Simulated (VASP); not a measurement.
Here is a VASP 6.6.1 calculation.

Contents of INCAR:

```
SYSTEM = Ca2P2H9O12
ALGO = Fast
EDIFF = 1E-7
ENCUT = 520
GGA = PE
ISIF = 2
ISMEAR = -1
IVDW = 12
LASPH = .True.
LCHARG = .False.
LREAL = Auto
LWAVE = .False.
NBANDS = 74
NELECT = 112.0
NELM = 60
PREC = Accurate
SIGMA = 0.05
```

Contents of KPOINTS:

```
k-points
0
Gamma
  2 2 2
  0 0 0
```

The input POSCAR:

```
Ca2P2H9O12
1.0
    3.2267570000     -7.7154840000      0.0000000000
    3.2267570000      7.7154840000      0.0000000000
   -2.8497290000      0.0000000000      5.1862720000
Ca H P O
2 9 2 12
Direct
    0.9283649177      0.5580576240      0.7849954650
    0.5591367844      0.9081233159      0.2345808319
    0.6473821000      0.3078959447      0.1414696337
    0.3496065229      0.5627104578      0.7405704907
   -0.0270265767      0.9462111359      0.0642465339
    1.0119308257      0.0435405082      0.5882838386
    0.0325545015      0.8690023510      0.2849059980
    0.8818212167      0.0481081275      0.7494593419
    0.4645186929      0.4403854046      0.4610633611
    0.6312547188      0.4579149775      0.4021385689
    0.5909216320      0.7166298831      0.8468703531
    0.4084117739      0.0658797953      0.7540098167
    0.0666557229      0.3885538695      0.2570246991
    0.6349209942      0.3715804183      1.0161441590
    0.3319671432      0.5636570800      0.4955775555
    0.5262447525      0.1141124740      0.5726078385
    0.1377034058      0.5429404589      0.1094042117
    0.1620093217      0.9661066408      0.6391681732
    0.9573503120      0.1270329916      0.1336412745
    0.3644862308      0.8956777931      0.8791864368
    0.8634252418      0.3370421918      0.3338621653
    0.0183148368      0.8709768344      0.1072832277
    0.8768150194      0.0145489581      0.5844467857
    0.5974655360      0.4664432956      0.5494119861
    0.4528286867      0.5935197956      0.8960193372
```

Potentials or basis: VASP PAW PBE potentials, release 64 (Ca_sv, H, P, O).

Command:

```bash
$ cat potpaw_PBE.64/Ca_sv/POTCAR potpaw_PBE.64/H/POTCAR potpaw_PBE.64/P/POTCAR potpaw_PBE.64/O/POTCAR > POTCAR
$ mpirun -np 1 vasp_std > vasp.out
```

Q: What does it give for the dispersion energy per atom?

A: -0.099 eV.

Q: Predict the largest force.

A: 3.279 eV/Å.

Q: Estimate the band gap on the k mesh.

A: 4.20 eV, indirect (least direct gap 4.24 eV).

Forces on the atoms (eV/Å):
```
Ca   0.129 -0.049  0.577
Ca  -0.090 -0.521  0.438
H    1.502  0.096  0.001
H   -1.223  0.896 -1.568
H    0.046  0.369  0.941
H    0.129 -0.676  0.589
H    1.194  0.678 -1.644
H   -0.321 -0.097  1.598
H   -0.596  1.157  0.819
H    0.474 -0.478 -0.403
H   -1.298 -0.796  1.376
P   -0.237  0.536  1.492
P   -0.509 -1.549  2.620
O   -2.603 -1.486 -1.329
O   -0.544  1.524 -2.647
O    0.289 -1.628  0.044
O    0.188  0.884 -1.838
O   -0.617  0.794 -0.763
O    0.516  2.359 -0.751
O    1.016  0.405 -0.226
O    0.638 -1.171  0.608
O   -0.844 -2.027  1.024
O    0.058  1.130 -1.977
O    0.646  0.363 -0.974
O    2.058 -0.711  1.993
```

Caveat: the k mesh is coarse (spacing up to 0.61 Å⁻¹), so the values aren't converged; the cell carries a net charge on a neutralising background, which shifts energy and pressure; the cell is charged against a uniform background, so pressure and absolute levels hang on convention. Expect the measured gap to be larger: semilocal functionals such as PBE lack the derivative discontinuity.

Time and hardware: the PBE+D3(BJ) single point behind this (25 atoms in its input) needed 13 min on one MPI rank of Intel Xeon Platinum 8375C (Ice Lake). The host was shared with other jobs.
